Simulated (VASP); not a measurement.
# MgRh (Pm-3m) in VASP: further runs

The runs below take MgRh through single point, with PBEsol.

All numbers are computed with VASP 6.6.1; they aren't measurements. Logs are shortened: lines on timing, memory, paths and dates and some standing lists are left out, and cuts for length are marked.

### 1 Starting point

The structure is cubic, space group Pm-3m (No. 221). The conventional cell has a = 3.099 Å, b = 3.099 Å, c = 3.099 Å, α = 90.00°, β = 90.00°, γ = 90.00°. Mg (site symmetry m-3m) has 8 Rh at 2.68 Å as nearest neighbours. Rh (site symmetry m-3m) has 8 Mg at 2.68 Å as nearest neighbours.

### 2 Single point, PBEsol

File INCAR:

```
SYSTEM = MgRh
PREC     = Accurate       ! precision mode
ENCUT    = 520            ! plane-wave cutoff, eV
EDIFF    = 1E-6           ! SCF threshold, eV
ISMEAR   = -1             ! smearing method
SIGMA    = 0.05           ! smearing width, eV
LREAL    = .FALSE.        ! projectors in reciprocal space
LASPH    = .TRUE.         ! aspherical terms in the spheres
NELM     = 100            ! most SCF steps
ALGO     = Normal         ! electronic algorithm
ISIF     = 2              ! what is computed and relaxed
LWAVE    = .FALSE.        ! write WAVECAR
LCHARG   = .FALSE.        ! write CHGCAR
GGA      = PS             ! functional
NBANDS   = 16             ! bands
```

File KPOINTS:

```
Automatic mesh
0
G
  5 5 5
  0 0 0
```

File POSCAR:

```
MgRh
1.0
    3.0992000000      0.0000000000      0.0000000000
    0.0000000000      3.0992000000      0.0000000000
    0.0000000000      0.0000000000      3.0992000000
Mg Rh
1 1
Direct
    0.0000000000      0.0000000000      0.0000000000
    0.5000000000      0.5000000000      0.5000000000
```

Potentials or basis: VASP PAW PBE potentials, release 64 (Mg, Rh_pv).

Run with:

```sh
$ cat potpaw_PBE.64/Mg/POTCAR potpaw_PBE.64/Rh_pv/POTCAR > POTCAR
$ mpirun -np 1 vasp_std > vasp.out
```

OUTCAR:

```text
SYSTEM = MgRh
   PREC = Accurate
   ENCUT = 520
   EDIFF = 1E-6
   ISMEAR = -1
   LREAL = .FALSE.
   LASPH = .TRUE.
   NELM = 100
   ISIF = 2
   GGA = PS

 ion  position               nearest neighbor table
   1  0.000  0.000  0.000-   2 2.68   2 2.68   2 2.68   2 2.68   2 2.68   2 2.68   2 2.68   2 2.68

   2  0.500  0.500  0.500-   1 2.68   1 2.68   1 2.68   1 2.68   1 2.68   1 2.68   1 2.68   1 2.68

  LATTYP: Found a simple cubic cell.
 ALAT       =     3.0992000000

  Lattice vectors:

 A1 = (   3.0992000000,   0.0000000000,   0.0000000000)
 A2 = (   0.0000000000,   3.0992000000,   0.0000000000)
 A3 = (   0.0000000000,   0.0000000000,   3.0992000000)

Analysis of symmetry for initial positions (statically):
=====================================================================
 Subroutine PRICEL returns:
 Original cell was already a primitive cell.

 Routine SETGRP: Setting up the symmetry group for a
 simple cubic supercell.

 Subroutine GETGRP returns: Found 48 space group operations
 (whereof 48 operations were pure point group operations)
 out of a pool of 48 trial point group operations.

The static configuration has the point symmetry O_h .

Analysis of symmetry for dynamics (positions and initial velocities):
=====================================================================
 Subroutine PRICEL returns:
 Original cell was already a primitive cell.

 Routine SETGRP: Setting up the symmetry group for a
 simple cubic supercell.

 Subroutine GETGRP returns: Found 48 space group operations
 (whereof 48 operations were pure point group operations)
 out of a pool of 48 trial point group operations.

The dynamic configuration has the point symmetry O_h .

 Subroutine INISYM returns: Found 48 space group operations
 (whereof 48 operations are pure point group operations),
 and found     1 'primitive' translations

----------------------------------------------------------------------------------------

                                     Primitive cell

  volume of cell :      29.7679

  direct lattice vectors                    reciprocal lattice vectors
     3.099200000  0.000000000  0.000000000     0.322663913  0.000000000  0.000000000
     0.000000000  3.099200000  0.000000000     0.000000000  0.322663913  0.000000000
     0.000000000  0.000000000  3.099200000     0.000000000  0.000000000  0.322663913

  length of vectors
     3.099200000  3.099200000  3.099200000     0.322663913  0.322663913  0.322663913

  position of ions in fractional coordinates (direct lattice)
     0.000000000  0.000000000  0.000000000
     0.500000000  0.500000000  0.500000000

  ion indices of the primitive-cell ions
   primitive index   ion index
                 1           1
                 2           2

----------------------------------------------------------------------------------------

 KPOINTS: Automatic mesh

Automatic generation of k-mesh.
 Grid dimensions read from file:
 generate k-points for:    5    5    5

 Generating k-lattice:

  Cartesian coordinates                     Fractional coordinates (reciprocal lattice)
     0.064532783  0.000000000  0.000000000     0.200000000  0.000000000  0.000000000
     0.000000000  0.064532783  0.000000000     0.000000000  0.200000000  0.000000000
     0.000000000  0.000000000  0.064532783     0.000000000  0.000000000  0.200000000

  Length of vectors
     0.064532783  0.064532783  0.064532783

  Shift w.r.t. Gamma in fractional coordinates (k-lattice)
     0.000000000  0.000000000  0.000000000

 Subroutine IBZKPT returns following result:
 ===========================================

 Found     10 irreducible k-points:

 Following reciprocal coordinates:
            Coordinates               Weight
  0.000000  0.000000  0.000000      1.000000
  0.200000  0.000000  0.000000      6.000000
  0.400000  0.000000  0.000000      6.000000
  0.200000  0.200000  0.000000     12.000000
  0.400000  0.200000  0.000000     24.000000
  0.400000  0.400000  0.000000     12.000000
  0.200000  0.200000  0.200000      8.000000
  0.400000  0.200000  0.200000     24.000000
  0.400000  0.400000  0.200000     24.000000
  0.400000  0.400000  0.400000      8.000000
   k-points           NKPTS =     10   k-points in BZ     NKDIM =     10   number of bands    NBANDS=     16
   number of dos      NEDOS =    301   number of ions     NIONS =      2
   total plane-waves  NPLWV =  13824
   dimension x,y,z NGX =    24 NGY =   24 NGZ =   24
   dimension x,y,z NGXF=    48 NGYF=   48 NGZF=   48
   ions per type =               1   1
   NGX,Y,Z   is equivalent  to a cutoff of  12.87, 12.87, 12.87 a.u.
   NGXF,Y,Z  is equivalent  to a cutoff of  25.75, 25.75, 25.75 a.u.
 SYSTEM =  MgRh
   PREC   = accura    normal or accurate (medium, high low for compatibility)
   ISTART =      0    job   : 0-new  1-cont  2-samecut
   ICHARG =      2    charge: 1-file 2-atom 10-const
   ISPIN  =      1    spin polarized calculation?
   LNONCOLLINEAR =      F non collinear calculations
   LSORBIT =      F    spin-orbit coupling
   LASPH  =      T    aspherical Exc in radial PAW
   ENCUT  =  520.0 eV  38.22 Ry    6.18 a.u.   5.76  5.76  5.76*2*pi/ulx,y,z
   NELM   =    100;   NELMIN=  2; NELMDL= -5     # of ELM steps
   EDIFF  = 0.1E-05   stopping-criterion for ELM
   LREAL  =      F    real-space projection
   EDIFFG = 0.1E-04   stopping-criterion for IOM
   NSW    =      0    number of steps for IOM
   IBRION =     -1    ionic relax: 0-MD 1-quasi-New 2-CG
   NFREE  =      0    steps in history (QN), initial steepest desc. (CG)
   ISIF   =      2    stress and relaxation
   ISYM   =      2    0-nonsym 1-usesym 2-fastsym
   POTIM  = 0.5000    time-step for ionic-motion
   TEBEG  =    0.0;   TEEND  =   0.0 temperature during run
   PSTRESS=    0.0 pullay stress
   NELECT =      17.0000    total number of electrons
   NUPDOWN=      -1.0000    fix difference up-down
   EMIN   =  10.00;   EMAX   =-10.00  energy-range for DOS
   EFERMI =   0.00;   METHOD = LEGACY
   ISMEAR =    -1;   SIGMA  =   0.05  broadening in eV -4-tet -1-fermi 0-gaus
   EFERMI_NEDOS =   21; number of points for ismear=-14 and -15
   IALGO  =     38    algorithm
   IMIX   =      4    mixing-type and parameters
     AMIX     =   0.40;   BMIX     =  1.00
     AMIX_MAG =   1.60;   BMIX_MAG =  1.00
  volume/ion in A,a.u.               =      14.88       100.44
  Fermi-wavevector in a.u.,A,eV,Ry     =   1.358235  2.566692 25.100054  1.844802
  Thomas-Fermi vector in A             =   2.485085
   LORBIT       =      0    0 simple, 1 ext, 2 COOP (PROOUT), +10 PAW based schemes
   GGA     = PS    functional components
   LHFCALC =     F    Hartree Fock is set to
   AEXX    =    0.0000 exact exchange contribution
   IVDW    =     0    specifies the selected vdW correction
   LEPSILON=     F    determine dielectric tensor
   LRPA    =     F    only Hartree local field effects (RPA)
 non-spin polarized calculation
  energy-cutoff  :      520.00
  volume of cell :       29.77
 maximum number of plane-waves:       812
 NGX is ok and might be reduce to    24
   NGX = 11   NGY = 11   NGZ = 11

 number of electron      17.0000011 magnetization

 Free energy of the ion-electron system (eV)
  ---------------------------------------------------
  ext. energy  EPLUGINS =         0.00000000
  ---------------------------------------------------
  free energy    TOTEN  =       -10.51726091 eV

  energy without entropy =      -10.48675950  energy(sigma->0) =      -10.50201020

 E-fermi :   6.4974     XC(G=0): -11.8202

 val. band max:        6.4725702438   @ k =   0.4000   0.0000   0.0000
 cond. band min:       6.6338715444   @ k =   0.4000   0.4000   0.4000
 fundamental gap:      0.1613013006
 Fermi energy:         6.4973570843

 k-point     1 :       0.0000    0.0000    0.0000
  band No.  band energies     occupation
      1     -38.6054      2.00000
      2     -38.6054      2.00000
      3     -38.6054      2.00000
      4      -0.4086      2.00000
      5       3.6370      2.00000
      6       3.6370      2.00000
[... 8 lines left out ...]
     15      23.3675      0.00000
     16      26.9445      0.00000

 k-point     2 :       0.2000    0.0000    0.0000
  band No.  band energies     occupation
      1     -38.6374      2.00000
      2     -38.6029      2.00000
      3     -38.6029      2.00000
      4       0.2774      2.00000
      5       3.7972      2.00000
      6       3.9268      2.00000
[... 8 lines left out ...]
     15      25.1109      0.00000
     16      25.1109      0.00000

 k-point     3 :       0.4000    0.0000    0.0000
  band No.  band energies     occupation
      1     -38.6889      2.00000
      2     -38.5989      2.00000
      3     -38.5989      2.00000
      4       1.9267      2.00000
      5       4.0782      2.00000
      6       4.1541      2.00000
[... 8 lines left out ...]
     15      22.3451      0.00000
     16      22.3451      0.00000

 k-point     4 :       0.2000    0.2000    0.0000
  band No.  band energies     occupation
      1     -38.6353      2.00000
      2     -38.6339      2.00000
      3     -38.6004      2.00000
      4       0.9307      2.00000
      5       3.9619      2.00000
      6       4.2356      2.00000
[... 8 lines left out ...]
     15      22.6204      0.00000
     16      25.3575      0.00000

 k-point     5 :       0.4000    0.2000    0.0000
  band No.  band energies     occupation
      1     -38.6855      2.00000
      2     -38.6300      2.00000
      3     -38.5963      2.00000
      4       2.4652      2.00000
      5       3.8030      2.00000
      6       4.5070      2.00000
[... 8 lines left out ...]
     15      22.3407      0.00000
     16      23.8348      0.00000

 k-point     6 :       0.4000    0.4000    0.0000
  band No.  band energies     occupation
      1     -38.6803      2.00000
      2     -38.6798      2.00000
      3     -38.5921      2.00000
      4       2.8366      2.00000
      5       3.8265      2.00000
      6       5.5244      2.00000
[... 8 lines left out ...]
     15      22.2390      0.00000
     16      22.8494      0.00000

 k-point     7 :       0.2000    0.2000    0.2000
  band No.  band energies     occupation
      1     -38.6329      2.00000
      2     -38.6313      2.00000
      3     -38.6313      2.00000
      4       1.5419      2.00000
      5       4.3449      2.00000
      6       4.3449      2.00000
[... 8 lines left out ...]
     15      22.4469      0.00000
     16      24.0992      0.00000

 k-point     8 :       0.4000    0.2000    0.2000
  band No.  band energies     occupation
      1     -38.6823      2.00000
      2     -38.6276      2.00000
      3     -38.6270      2.00000
      4       2.8827      2.00000
      5       4.1117      2.00000
      6       4.5337      2.00000
[... 8 lines left out ...]
     15      22.4431      0.00000
     16      24.6410      0.00000

 k-point     9 :       0.4000    0.4000    0.2000
  band No.  band energies     occupation
      1     -38.6774      2.00000
      2     -38.6770      2.00000
      3     -38.6229      2.00000
      4       3.0638      2.00000
      5       4.2628      2.00000
      6       4.5359      2.00000
[... 8 lines left out ...]
     15      19.5269      0.00000
     16      23.4877      0.00000

 k-point    10 :       0.4000    0.4000    0.4000
  band No.  band energies     occupation
      1     -38.6727      2.00000
      2     -38.6724      2.00000
      3     -38.6724      2.00000
      4       3.3898      2.00000
      5       3.7117      2.00000
      6       3.7117      2.00000
[... 8 lines left out ...]
     15      16.6740      0.00000
     16      19.5907      0.00000

------------------------ aborting loop because EDIFF is reached ----------------------------------------

  FORCE on cell =-STRESS in cart. coord.  units (eV):
  Direction    XX          YY          ZZ          XY          YZ          ZX
  --------------------------------------------------------------------------------------
  -------------------------------------------------------------------------------------
  Total       -0.1354294     -0.1354294     -0.1354294      0.0000000      0.0000000      0.0000000
  in kB       -7.2891127     -7.2891127     -7.2891127      0.0000000      0.0000000      0.0000000
  external PRESSURE =      -7.2891127 kB  Pullay stress =       0.0000000 kB

 VOLUME and BASIS-vectors are now :
 -----------------------------------------------------------------------------
  energy-cutoff  :      520.00
  volume of cell :       29.77
      direct lattice vectors                 reciprocal lattice vectors
     3.099200000  0.000000000  0.000000000     0.322663913  0.000000000  0.000000000
     0.000000000  3.099200000  0.000000000     0.000000000  0.322663913  0.000000000
     0.000000000  0.000000000  3.099200000     0.000000000  0.000000000  0.322663913

 POSITION                                       TOTAL-FORCE (eV/Angst)
 -----------------------------------------------------------------------------------
      0.00000      0.00000      0.00000         0.000000      0.000000      0.000000
      1.54960      1.54960      1.54960         0.000000      0.000000      0.000000
 -----------------------------------------------------------------------------------
    total drift:                                0.000000     -0.000000     -0.000000

  FREE ENERGIE OF THE ION-ELECTRON SYSTEM (eV)
  ---------------------------------------------------
  free  energy   TOTEN  =       -10.5172609080 eV

  energy  without entropy=      -10.4867594990  energy(sigma->0) =      -10.50201020
```

Run time: 3.6 s. Hardware: 1 thread of AMD EPYC 9R45 (Zen 5), shared host; peak memory 0.11 GiB.

Results:

| Item | Value |
| --- | --- |
| Free energy | -10.5173 eV |
| Pressure | -0.7 GPa |
| Band gap on the k mesh | none (metal or under the smearing width) |

Caveat: the k mesh is coarse (spacing up to 0.41 Å⁻¹), so the values aren't converged; the PAW data sets were made with another functional, which shifts forces and pressure a little.

### 3 Single point, PBEsol

File INCAR:

```
ALGO = Normal ; EDIFF = 1E-6
ENCUT = 520 ; GGA = PS
ISIF = 2 ; ISMEAR = -1
LASPH = True ; LCHARG = False
LREAL = False ; LWAVE = False
NBANDS = 16 ; NELM = 80
PREC = Accurate ; SIGMA = 0.05
```

File KPOINTS:

```
k-points
0
Gamma
  5 5 5
```

POSCAR: that of step 2 with these lines changed.

```diff
@@ -9,2 +9,2 @@
     0.0000000000      0.0000000000      0.0000000000
-    0.5000000000      0.5000000000      0.5000000000
+    0.5000000000      0.5150000000      0.5000000000
```

Potentials or basis: VASP PAW PBE potentials, release 64 (Mg, Rh_pv).

Run with:

```sh
$ cat potpaw_PBE.64/Mg/POTCAR potpaw_PBE.64/Rh_pv/POTCAR > POTCAR
$ mpirun -np 1 vasp_std > vasp.out
```

Run time: 5.1 s. Hardware: 1 thread of AMD EPYC 9R45 (Zen 5), shared host; peak memory 0.11 GiB.

Results (log left out):

| Quantity | Value |
| --- | --- |
| Free energy | -10.5109 eV |
| Pressure | -0.6 GPa |
| Largest force | 0.273 eV/Å |
| Band gap on the k mesh | none (metal or under the smearing width) |

Forces in eV/Å, atoms in the order of the input:
```
Mg   0.000  0.273  0.000
Rh   0.000 -0.273  0.000
```

Stress tensor (GPa, compression positive):
```
-0.59  0.00  0.00
 0.00 -0.72  0.00
 0.00  0.00 -0.59
```

Levels at points of the mesh, in eV from the Fermi level:
| k point | band 5 | band 6 | band 7 | band 8 | band 9 | band 10 | band 11 | band 12 | band 13 | band 14 |
| --- | --- | --- | --- | --- | --- | --- | --- | --- | --- | --- |
| (0.00, 0.00, 0.00) | -2.86 | -2.86 | -0.15 | -0.15 | -0.15 | 8.42 | 8.42 | 8.42 | 11.56 | 11.57 |

Caveat: the k mesh is coarse (spacing up to 0.41 Å⁻¹), so the values aren't converged; the PAW data sets were made with another functional, which shifts forces and pressure a little.

### 4 Single point, PBEsol

File INCAR:

```
PREC = Accurate
ENCUT = 520
EDIFF = 1E-6
ISMEAR = -1
SIGMA = 0.05
LREAL = F
LASPH = T
NELM = 100
ALGO = Normal
ISIF = 2
LWAVE = F
LCHARG = F
GGA = PS
NBANDS = 16
```

File KPOINTS:

```
Automatic mesh
0
Gamma
  5 5 5
```

POSCAR: that of step 3 with these lines changed.

```diff
@@ -9,2 +9,2 @@
     0.0000000000      0.0000000000      0.0000000000
-    0.5000000000      0.5150000000      0.5000000000
+    0.5000000000      0.5300000000      0.5000000000
```

Run with:

```sh
$ cat potpaw_PBE.64/Mg/POTCAR potpaw_PBE.64/Rh_pv/POTCAR > POTCAR
$ mpirun -np 1 vasp_std > vasp.out
```

It took 4.9 s on 1 thread of AMD EPYC 9R45 (Zen 5), shared host; peak memory 0.11 GiB.

It converged, with:

```
Free energy            : -10.4918 eV
Pressure               : -0.4 GPa
Largest force          : 0.546 eV/Å
Band gap on the k mesh : none (metal or under the smearing width)
```

Forces in eV/Å, atoms in the order of the input:
```
Mg   0.000  0.546  0.000
Rh   0.000 -0.546  0.000
```

Stress tensor (GPa, compression positive):
```
-0.18  0.00  0.00
 0.00 -0.69  0.00
 0.00  0.00 -0.18
```

Levels at points of the mesh, in eV from the Fermi level:
| k point | band 5 | band 6 | band 7 | band 8 | band 9 | band 10 | band 11 | band 12 | band 13 | band 14 |
| --- | --- | --- | --- | --- | --- | --- | --- | --- | --- | --- |
| (0.00, 0.00, 0.00) | -2.87 | -2.86 | -0.16 | -0.15 | -0.15 | 8.41 | 8.43 | 8.43 | 11.58 | 11.60 |

Caveat: the k mesh is coarse (spacing up to 0.41 Å⁻¹), so the values aren't converged; the PAW data sets were made with another functional, which shifts forces and pressure a little.

[end of part 1 of 2]
